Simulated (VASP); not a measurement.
# KVF3 (Pm-3m) in VASP: notebook, part 2 of 2

VASP 6.6.1. Earlier steps stand in the parts before.

### Step 5. Single point, PBEsol, collinear spin, ferromagnetic start

This run uses another cell than the first one, of 14.10 Å³/atom.

The input, INCAR:

```
PREC = Accurate
ENCUT = 520
EDIFF = 1E-7
ISMEAR = 1
SIGMA = 0.0818
LREAL = False
LASPH = True
NELM = 150
ALGO = Normal
ISIF = 2
LWAVE = False
LCHARG = False
ISPIN = 2
MAGMOM = 0 1.5 0 0 0
LORBIT = 11
LMAXMIX = 4
GGA = PS
NBANDS = 34
```

The input, KPOINTS:

```
regular mesh
0
Gamma
  6 6 6
```

The input, POSCAR:

```
KVF3
1.0
    4.1310000000      0.0000000000      0.0000000000
    0.0000000000      4.1310000000      0.0000000000
    0.0000000000      0.0000000000      4.1310000000
K V F
1 1 3
Direct
    0.0000000000      0.0000000000      0.0000000000
    0.5000000000      0.5000000000      0.5000000000
    0.5000000000      0.5000000000      0.0000000000
    0.0000000000      0.5000000000      0.5000000000
    0.5000000000      0.0000000000      0.5000000000
```

Potentials or basis: VASP PAW PBE potentials, release 64 (K_sv, V_sv, F).

On the command line:

```console
$ cat potpaw_PBE.64/K_sv/POTCAR potpaw_PBE.64/V_sv/POTCAR potpaw_PBE.64/F/POTCAR > POTCAR
$ mpirun -np 1 vasp_std > vasp.out
```

OUTCAR:

```text
PREC = Accurate
   ENCUT = 520
   EDIFF = 1E-7
   ISMEAR = 1
   LREAL = False
   LASPH = True
   NELM = 150
   ISIF = 2
   ISPIN = 2
   LORBIT = 11
   GGA = PS

 ion  position               nearest neighbor table
   1  0.000  0.000  0.000-
   2  0.500  0.500  0.500-   3 2.07   4 2.07   5 2.07   3 2.07   5 2.07   4 2.07
   3  0.500  0.500  0.000-   2 2.07   2 2.07
   4  0.000  0.500  0.500-   2 2.07   2 2.07
   5  0.500  0.000  0.500-   2 2.07   2 2.07

  LATTYP: Found a simple cubic cell.
 ALAT       =     4.1310000000
[... 1666 lines left out ...]
     0.000000000  4.131000000  0.000000000     0.000000000  0.242072137  0.000000000
     0.000000000  0.000000000  4.131000000     0.000000000  0.000000000  0.242072137

 POSITION                                       TOTAL-FORCE (eV/Angst)
 -----------------------------------------------------------------------------------
      0.00000      0.00000      0.00000         0.000000      0.000000      0.000000
      2.06550      2.06550      2.06550         0.000000      0.000000      0.000000
      2.06550      2.06550      0.00000         0.000000      0.000000      0.000000
      0.00000      2.06550      2.06550         0.000000      0.000000      0.000000
      2.06550      0.00000      2.06550         0.000000      0.000000      0.000000
 -----------------------------------------------------------------------------------
    total drift:                                0.000000     -0.000000     -0.000000

  FREE ENERGIE OF THE ION-ELECTRON SYSTEM (eV)
  ---------------------------------------------------
  free  energy   TOTEN  =       -29.5924304985 eV

  energy  without entropy=      -29.5927225566  energy(sigma->0) =      -29.59252785

 total charge

# of ion       s       p       d       tot
------------------------------------------
    1        1.952   5.569   0.023   7.545
    2        2.137   6.123   3.149  11.409
    3        1.727   4.365   0.000   6.092
    4        1.727   4.365   0.000   6.092
    5        1.727   4.365   0.000   6.092
--------------------------------------------------
tot          9.269  24.789   3.173  37.230

 magnetization (x)

# of ion       s       p       d       tot
------------------------------------------
    1       -0.000   0.001   0.003   0.004
    2        0.012   0.012   2.629   2.653
    3       -0.001   0.022   0.000   0.021
    4       -0.001   0.022   0.000   0.021
    5       -0.001   0.022   0.000   0.021
--------------------------------------------------
tot          0.009   0.078   2.632   2.719
```

It took 31 s on 1 thread of Intel Xeon 6975P-C (Granite Rapids), shared host; peak memory 0.24 GiB.

What came out:

```
Free energy                                           : -29.5924 eV
Pressure                                              : -1.2 GPa
Band gap on the k mesh                                : 0.58 eV (least direct gap 0.97 eV)
Net moment                                            : 3.00 μB per cell
Site moments                                          : K +0.00; V +2.65; F +0.02 μB
Valence electrons inside the program's atomic spheres : K 7.54; V 11.41; F 6.09
```

Caveat: the PAW data sets were made with another functional, which shifts forces and pressure a little. As with any semilocal functional, this PBEsol gap is likely too small.

### Step 6. Single point, PBEsol, collinear spin, ferromagnetic start

This run uses another cell than the first one, of 14.66 Å³/atom.

The input, INCAR:

```
SYSTEM = KVF3
ALGO = Normal ; EDIFF = 1E-7
ENCUT = 520 ; GGA = PS
ISIF = 2 ; ISMEAR = 1
ISPIN = 2 ; LASPH = .TRUE.
LCHARG = .TRUE. ; LELF = .TRUE.
LMAXMIX = 4 ; LORBIT = 11
LREAL = .FALSE. ; LVHAR = .TRUE.
LWAVE = .FALSE. ; MAGMOM = 0 1.5 0 0 0
NBANDS = 34 ; NELM = 150
PREC = Accurate ; SIGMA = 0.0808
```

The input, KPOINTS:

```
k-points
0
G
  6 6 6
  0 0 0
```

POSCAR, as its differences from that of step 5:

```diff
@@ -2,5 +2,5 @@
 1.0
-    4.1310000000      0.0000000000      0.0000000000
-    0.0000000000      4.1310000000      0.0000000000
-    0.0000000000      0.0000000000      4.1310000000
+    4.1853614972      0.0000000000      0.0000000000
+    0.0000000000      4.1853614972      0.0000000000
+    0.0000000000      0.0000000000      4.1853614972
 K V F
```

Potentials or basis: VASP PAW PBE potentials, release 64 (K_sv, V_sv, F).

On the command line:

```console
$ cat potpaw_PBE.64/K_sv/POTCAR potpaw_PBE.64/V_sv/POTCAR potpaw_PBE.64/F/POTCAR > POTCAR
$ mpirun -np 1 vasp_std > vasp.out
```

Run time: 41 s. Hardware: 1 thread of Intel Xeon 6975P-C (Granite Rapids), shared host; peak memory 0.24 GiB.

The run converged. Its results:

```
Free energy                                           : -29.5526 eV
Pressure                                              : -3.8 GPa
Band gap on the k mesh                                : 0.57 eV (least direct gap 0.93 eV)
Net moment                                            : 3.00 μB per cell
Site moments                                          : K +0.00; V +2.66; F +0.02 μB
Valence electrons inside the program's atomic spheres : K 7.54; V 11.36; F 6.08
```

Levels at points of the mesh, in eV from the valence-band top:
Spin up:
```
           k point  band 19  band 20  band 21  band 22  band 23  band 24  band 25  band 26  band 27  band 28
(0.00, 0.00, 0.00)    -6.33    -6.33    -1.11    -1.11    -1.11     0.57     0.57     0.58     4.04     4.04
(0.50, 0.00, 0.00)    -6.46    -6.46    -1.06    -0.46    -0.45     0.60     1.33     3.28     4.14     4.84
(0.50, 0.50, 0.00)    -6.76    -6.01    -0.45    -0.45    -0.02     0.91     2.62     4.56     5.16     5.59
(0.50, 0.50, 0.50)    -6.00    -6.00     0.00     0.00     0.00     2.62     2.62     4.11     4.11     4.11
```
Spin down:
| k point | band 18 | band 19 | band 20 | band 21 | band 22 | band 23 |
| --- | --- | --- | --- | --- | --- | --- |
| (0.00, 0.00, 0.00) | -6.28 | -6.28 | -6.28 | 0.97 | 1.66 | 1.66 |
| (0.50, 0.00, 0.00) | -6.61 | -6.39 | -6.39 | 1.80 | 2.13 | 2.35 |
| (0.50, 0.50, 0.00) | -6.66 | -6.66 | -5.93 | 2.32 | 2.32 | 2.37 |
| (0.50, 0.50, 0.50) | -5.92 | -5.92 | -5.92 | 2.84 | 2.84 | 2.84 |

Caveat: the cell stands under tension; the PAW data sets were made with another functional, which shifts forces and pressure a little.

### Step 7. Single point, PBEsol, collinear spin, ferromagnetic start

This run uses another cell than the first one, of 15.23 Å³/atom.

The input, INCAR:

```
SYSTEM = KVF3
  ALGO = Normal
  EDIFF = 1E-6
  ENCUT = 520
  GGA = PS
  ISIF = 2
  ISMEAR = 1
  ISPIN = 2
  LASPH = .TRUE.
  LCHARG = .FALSE.
  LMAXMIX = 4
  LORBIT = 11
  LREAL = .FALSE.
  LWAVE = .FALSE.
  MAGMOM = 0 1.5 0 0 0
  NBANDS = 34
  NELM = 150
  PREC = Accurate
  SIGMA = 0.0798
```

KPOINTS is that of step 6.

POSCAR, as its differences from that of step 6:

```diff
@@ -2,5 +2,5 @@
 1.0
-    4.1853614972      0.0000000000      0.0000000000
-    0.0000000000      4.1853614972      0.0000000000
-    0.0000000000      0.0000000000      4.1853614972
+    4.2383463814      0.0000000000      0.0000000000
+    0.0000000000      4.2383463814      0.0000000000
+    0.0000000000      0.0000000000      4.2383463814
 K V F
```

On the command line:

```console
$ cat potpaw_PBE.64/K_sv/POTCAR potpaw_PBE.64/V_sv/POTCAR potpaw_PBE.64/F/POTCAR > POTCAR
$ mpirun -np 1 vasp_std > vasp.out
```

It took 34 s on 1 thread of Intel Xeon 6975P-C (Granite Rapids), shared host; peak memory 0.24 GiB.

The run converged. Its results:

```yaml
Free_energy: -29.4715 eV
Pressure: -5.9 GPa
Band_gap_on_the_k_mesh: 0.56 eV (least direct gap 0.90 eV)
Net_moment: 3.00 μB per cell
Site_moments: K +0.00; V +2.66; F +0.02 μB
Valence_electrons_inside_the_program's_atomic_spheres: K 7.54; V 11.31; F 6.08
```

Levels at points of the mesh, in eV from the valence-band top:
Spin up:
```
           k point  band 19  band 20  band 21  band 22  band 23  band 24  band 25  band 26  band 27  band 28
(0.00, 0.00, 0.00)    -6.09    -6.09    -1.03    -1.03    -1.03     0.56     0.56     0.60     4.22     4.22
(0.50, 0.00, 0.00)    -6.20    -6.20    -0.98    -0.42    -0.42     0.60     1.27     3.31     4.04     4.98
(0.50, 0.50, 0.00)    -6.49    -5.77    -0.42    -0.42    -0.02     0.88     2.51     4.58     5.20     5.52
(0.50, 0.50, 0.50)    -5.76    -5.76     0.00     0.00     0.00     2.51     2.51     4.20     4.20     4.20
```
Spin down:
```
           k point  band 16  band 17  band 18  band 19  band 20  band 21  band 22  band 23  band 24  band 25
(0.00, 0.00, 0.00)    -6.16    -6.16    -6.04    -6.04    -6.04     0.99     1.77     1.77     1.77     2.06
(0.50, 0.00, 0.00)    -6.46    -6.46    -6.33    -6.14    -6.14     1.89     2.12     2.40     2.40     2.60
(0.50, 0.50, 0.00)    -6.56    -6.56    -6.40    -6.40    -5.70     2.35     2.37     2.37     2.77     3.88
(0.50, 0.50, 0.50)    -7.21    -7.21    -5.68    -5.68    -5.68     2.85     2.85     2.85     3.89     3.89
```

Caveat: the cell stands under tension; the PAW data sets were made with another functional, which shifts forces and pressure a little.

### Step 8. Summary

| cell | smearing | gap on the mesh (eV) | pressure (GPa) | moment (μB) |
| --- | --- | --- | --- | --- |
| a = 3.959 Å, 5 atoms | methfessel-paxton 0.0875 eV | 0.61 | 11.5 | 3.00 |
| a = 4.018 Å, 5 atoms | methfessel-paxton 0.0849 eV | 0.59 | 6.2 | 3.00 |
| a = 4.075 Å, 5 atoms | methfessel-paxton 0.0831 eV | 0.58 | 2.1 | 3.00 |
| a = 4.131 Å, 5 atoms | methfessel-paxton 0.0818 eV | 0.58 | -1.2 | 3.00 |
| a = 4.185 Å, 5 atoms | methfessel-paxton 0.0808 eV | 0.57 | -3.8 | 3.00 |
| a = 4.238 Å, 5 atoms | methfessel-paxton 0.0798 eV | 0.56 | -5.9 | 3.00 |

Alike in all rows: task single point; level PBEsol; potentials or basis VASP PAW PBE potentials, release 64 (K_sv, V_sv, F); spin collinear, ferromagnetic start; k mesh 6 × 6 × 6; cutoff (eV) 520.

Caveats: the PAW data sets were made with another functional, which shifts forces and pressure a little; the cell stands under pressure (at least some runs); the cell stands under tension (at least some runs).

Total energies depend on the potentials used, so only differences within one code and one set of settings carry meaning.
